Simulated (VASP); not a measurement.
# HgF2 (P1) in VASP: single point with PBEsol

Aim: the single point of HgF2 with PBEsol.

All numbers are computed with VASP 6.6.1; they aren't measurements. Logs are shortened: lines on timing, memory, paths and dates and some standing lists are left out, and cuts for length are marked.

### 1 The cell of the first run

The typed cell holds 3 atoms: a = 3.917 Å, b = 3.917 Å, c = 3.917 Å, α = 60.00°, β = 60.00°, γ = 60.00°.

### 2 Single point, PBEsol (one atom moved)

INCAR reads:

```
PREC     = Accurate       # precision mode
ENCUT    = 520            # plane-wave cutoff, eV
EDIFF    = 1E-7           # SCF threshold, eV
ISMEAR   = 0              # smearing method
SIGMA    = 0.02           # smearing width, eV
LREAL    = False          # projectors in reciprocal space
LASPH    = True           # aspherical terms in the spheres
NELM     = 100            # most SCF steps
ALGO     = Fast           # electronic algorithm
ISIF     = 2              # what is computed and relaxed
LWAVE    = False          # write WAVECAR
LCHARG   = False          # write CHGCAR
GGA      = PS             # functional
NBANDS   = 20             # bands
```

KPOINTS reads:

```
regular mesh
0
Gamma
  8 8 8
```

POSCAR reads:

```
HgF2
1.0
    0.0000000000      2.7700000000      2.7700000000
    2.7700000000      0.0000000000      2.7700000000
    2.7700000000      2.7700000000      0.0000000000
Hg F
1 2
Direct
    0.0000000000      0.0000000000      0.0000000000
    0.2500000000      0.2500000000      0.2500000000
    0.7665361011      0.7962870036      0.6853592058
```

Potentials or basis: VASP PAW PBE potentials, release 64 (Hg, F).

On the command line:

```sh
cat potpaw_PBE.64/Hg/POTCAR potpaw_PBE.64/F/POTCAR > POTCAR
mpirun -np 1 vasp_std > vasp.out
```

OUTCAR:

```text
PREC = Accurate
   ENCUT = 520
   EDIFF = 1E-7
   ISMEAR = 0
   LREAL = False
   LASPH = True
   NELM = 100
   ISIF = 2
   GGA = PS

 ion  position               nearest neighbor table
   1  0.000  0.000  0.000-   3 2.19   2 2.40   2 2.40   2 2.40   2 2.40   3 2.42   3 2.46   3 2.55

   2  0.250  0.250  0.250-   1 2.40   1 2.40   1 2.40   1 2.40
   3  0.767  0.796  0.685-   1 2.19   1 2.42   1 2.46   1 2.55

  LATTYP: Found a face centered cubic cell.
 ALAT       =     5.5400000000

  Lattice vectors:

 A1 = (   0.0000000000,   2.7700000000,   2.7700000000)
 A2 = (   2.7700000000,   0.0000000000,   2.7700000000)
 A3 = (   2.7700000000,   2.7700000000,   0.0000000000)

Analysis of symmetry for initial positions (statically):
=====================================================================
 Subroutine PRICEL returns:
 Original cell was already a primitive cell.

 Routine SETGRP: Setting up the symmetry group for a
 face centered cubic supercell.

 Subroutine GETGRP returns: Found  1 space group operations
 (whereof  1 operations were pure point group operations)
 out of a pool of 48 trial point group operations.

The static configuration has the point symmetry C_1 .

Analysis of symmetry for dynamics (positions and initial velocities):
=====================================================================
 Subroutine PRICEL returns:
 Original cell was already a primitive cell.

 Routine SETGRP: Setting up the symmetry group for a
 face centered cubic supercell.

 Subroutine GETGRP returns: Found  1 space group operations
 (whereof  1 operations were pure point group operations)
 out of a pool of 48 trial point group operations.

The dynamic configuration has the point symmetry C_1 .

 Subroutine INISYM returns: Found  1 space group operations
 (whereof  1 operations are pure point group operations),
 and found     1 'primitive' translations

----------------------------------------------------------------------------------------

                                     Primitive cell

  volume of cell :      42.5079

  direct lattice vectors                    reciprocal lattice vectors
     0.000000000  2.770000000  2.770000000    -0.180505415  0.180505415  0.180505415
     2.770000000  0.000000000  2.770000000     0.180505415 -0.180505415  0.180505415
     2.770000000  2.770000000  0.000000000     0.180505415  0.180505415 -0.180505415

  length of vectors
     3.917371568  3.917371568  3.917371568     0.312644550  0.312644550  0.312644550
[... 77 lines left out ...]
   ISPIN  =      1    spin polarized calculation?
   LNONCOLLINEAR =      F non collinear calculations
   LSORBIT =      F    spin-orbit coupling
   LASPH  =      T    aspherical Exc in radial PAW
   ENCUT  =  520.0 eV  38.22 Ry    6.18 a.u.   7.28  7.28  7.28*2*pi/ulx,y,z
   NELM   =    100;   NELMIN=  2; NELMDL= -5     # of ELM steps
   EDIFF  = 0.1E-06   stopping-criterion for ELM
   LREAL  =      F    real-space projection
   EDIFFG = 0.1E-05   stopping-criterion for IOM
   NSW    =      0    number of steps for IOM
   IBRION =     -1    ionic relax: 0-MD 1-quasi-New 2-CG
   NFREE  =      0    steps in history (QN), initial steepest desc. (CG)
   ISIF   =      2    stress and relaxation
   ISYM   =      2    0-nonsym 1-usesym 2-fastsym
   POTIM  = 0.5000    time-step for ionic-motion
   TEBEG  =    0.0;   TEEND  =   0.0 temperature during run
   PSTRESS=    0.0 pullay stress
   NELECT =      26.0000    total number of electrons
   NUPDOWN=      -1.0000    fix difference up-down
   EMIN   =  10.00;   EMAX   =-10.00  energy-range for DOS
   EFERMI =   0.00;   METHOD = LEGACY
   ISMEAR =     0;   SIGMA  =   0.02  broadening in eV -4-tet -1-fermi 0-gaus
   EFERMI_NEDOS =   21; number of points for ismear=-14 and -15
   IALGO  =     68    algorithm
   IMIX   =      4    mixing-type and parameters
     AMIX     =   0.40;   BMIX     =  1.00
     AMIX_MAG =   1.60;   BMIX_MAG =  1.00
  volume/ion in A,a.u.               =      14.17        95.62
  Fermi-wavevector in a.u.,A,eV,Ry     =   1.389663  2.626082 26.275073  1.931163
  Thomas-Fermi vector in A             =   2.513672
   LORBIT       =      0    0 simple, 1 ext, 2 COOP (PROOUT), +10 PAW based schemes
   GGA     = PS    functional components
   LHFCALC =     F    Hartree Fock is set to
   AEXX    =    0.0000 exact exchange contribution
   IVDW    =     0    specifies the selected vdW correction
   LEPSILON=     F    determine dielectric tensor
   LRPA    =     F    only Hartree local field effects (RPA)
 non-spin polarized calculation
 RMM-DIIS sequential band-by-band and
 Gauss-broadening in eV      SIGMA  =   0.02
  energy-cutoff  :      520.00
  volume of cell :       42.51
 maximum number of plane-waves:      1162
 NGX is ok and might be reduce to    30
   NGX = 15   NGY = 15   NGZ = 15

 number of electron      26.0000001 magnetization

 Free energy of the ion-electron system (eV)
  ---------------------------------------------------
  ext. energy  EPLUGINS =         0.00000000
  ---------------------------------------------------
  free energy    TOTEN  =        -8.57060952 eV

  energy without entropy =       -8.57060952  energy(sigma->0) =       -8.57060952

 E-fermi :  -0.7659     XC(G=0): -10.4856

 val. band max:       -0.8612394619   @ k =   0.0000   0.1250   0.0000
 cond. band min:      -0.2109892702   @ k =   0.0000   0.0000   0.0000
 fundamental gap:      0.6502501918
 Fermi energy:        -0.7658995365

 k-point     1 :       0.0000    0.0000    0.0000
  band No.  band energies     occupation
      1     -22.1455      2.00000
      2     -21.1491      2.00000
      3      -6.5378      2.00000
      4      -6.2689      2.00000
      5      -6.1149      2.00000
      6      -4.4164      2.00000
[... 541 lines left out ...]
     19      18.0400      0.00000
     20      18.2894      0.00000

 [... further k-points ...]
[... 5 lines left out ...]
  --------------------------------------------------------------------------------------
  -------------------------------------------------------------------------------------
  Total        0.4779708      0.5467624      0.6159114      0.1973319     -0.0806450     -0.1601314
  in kB       18.0153470     20.6081928     23.2145095      7.4376996     -3.0396166     -6.0355635
  external PRESSURE =      20.6126831 kB  Pullay stress =       0.0000000 kB

 VOLUME and BASIS-vectors are now :
 -----------------------------------------------------------------------------
  energy-cutoff  :      520.00
  volume of cell :       42.51
      direct lattice vectors                 reciprocal lattice vectors
     0.000000000  2.770000000  2.770000000    -0.180505415  0.180505415  0.180505415
     2.770000000  0.000000000  2.770000000     0.180505415 -0.180505415  0.180505415
     2.770000000  2.770000000  0.000000000     0.180505415  0.180505415 -0.180505415

 POSITION                                       TOTAL-FORCE (eV/Angst)
 -----------------------------------------------------------------------------------
      0.00000      0.00000      0.00000        -0.430004     -0.478520      0.530410
      1.38500      1.38500      1.38500         0.024263     -0.082186      0.142077
      4.10416      4.02175      4.32902         0.405741      0.560705     -0.672487
 -----------------------------------------------------------------------------------
    total drift:                                0.000077     -0.000023      0.000052

  FREE ENERGIE OF THE ION-ELECTRON SYSTEM (eV)
  ---------------------------------------------------
  free  energy   TOTEN  =        -8.5706095165 eV

  energy  without entropy=       -8.5706095165  energy(sigma->0) =       -8.57060952
```

OSZICAR:

```text
N       E                     dE             d eps       ncg     rms          rms(c)
DAV:   1     0.197624530597E+03    0.19762E+03   -0.15014E+04 10616   0.129E+03
DAV:   2    -0.137569190132E+01   -0.19900E+03   -0.19071E+03 11372   0.333E+02
DAV:   3    -0.100197663491E+02   -0.86441E+01   -0.86142E+01 11896   0.741E+01
DAV:   4    -0.100591015212E+02   -0.39335E-01   -0.39333E-01 11360   0.526E+00
DAV:   5    -0.100592476046E+02   -0.14608E-03   -0.14608E-03 11952   0.287E-01    0.110E+01
RMM:   6    -0.865233601268E+01    0.14069E+01   -0.34480E+00 10612   0.124E+01    0.101E+01
RMM:   7    -0.859903754130E+01    0.53298E-01   -0.12335E-01 11559   0.301E+00    0.494E+00
RMM:   8    -0.857217446925E+01    0.26863E-01   -0.55505E-02 11130   0.228E+00    0.106E+00
RMM:   9    -0.857049138303E+01    0.16831E-02   -0.40519E-03 11782   0.645E-01    0.127E-01
RMM:  10    -0.857051034345E+01   -0.18960E-04   -0.60112E-04 12222   0.184E-01    0.635E-02
RMM:  11    -0.857061229472E+01   -0.10195E-03   -0.18034E-04 11580   0.109E-01    0.402E-02
RMM:  12    -0.857060788674E+01    0.44080E-05   -0.33065E-05 11744   0.502E-02    0.840E-03
RMM:  13    -0.857060915783E+01   -0.12711E-05   -0.22535E-06 11856   0.136E-02    0.499E-03
RMM:  14    -0.857060959590E+01   -0.43807E-06   -0.12167E-06 11894   0.803E-03    0.549E-03
RMM:  15    -0.857060951651E+01    0.79397E-07   -0.22771E-07  9443   0.370E-03
   1 F= -.85706095E+01 E0= -.85706095E+01  d E =-.673215E-14
```

stdout:

```text
POSCAR found type information on POSCAR HgF
 POSCAR found :  2 types and       3 ions
 scaLAPACK will be used
 -----------------------------------------------------------------------------
|                                                                             |
|                                                                             |
|     You enforced a specific xc type in the INCAR file but a different       |
|     I HOPE YOU KNOW WHAT YOU ARE DOING!                                     |
|                                                                             |
 -----------------------------------------------------------------------------

 LDA part: xc-table for (Slater+PW92), standard interpolation
 POSCAR, INCAR and KPOINTS ok, starting setup
 FFT: planning ... GRIDC
 FFT: planning ... GRID_SOFT
 FFT: planning ... GRID
 WAVECAR not read
 entering main loop
```

Wall time 2.4 min (1 thread of AMD EPYC 9R14 (Zen 4), shared host); peak memory 0.29 GiB.

What came out:

- Free energy: -8.5706 eV
- Pressure: 2.1 GPa
- Largest force: 0.965 eV/Å
- Band gap on the k mesh: 0.65 eV (least direct gap 0.67 eV)

Forces in eV/Å, atoms in the order of the input:
```
Hg  -0.430 -0.479  0.530
F    0.024 -0.082  0.142
F    0.406  0.561 -0.672
```

Caveat: the cell differs from its parent crystal (one atom moved); semilocal functionals underestimate gaps; the PAW data sets were made with another functional, which shifts forces and pressure a little; spin-orbit coupling is left out, which moves the levels of the heavy elements. A k mesh can miss the band edges.
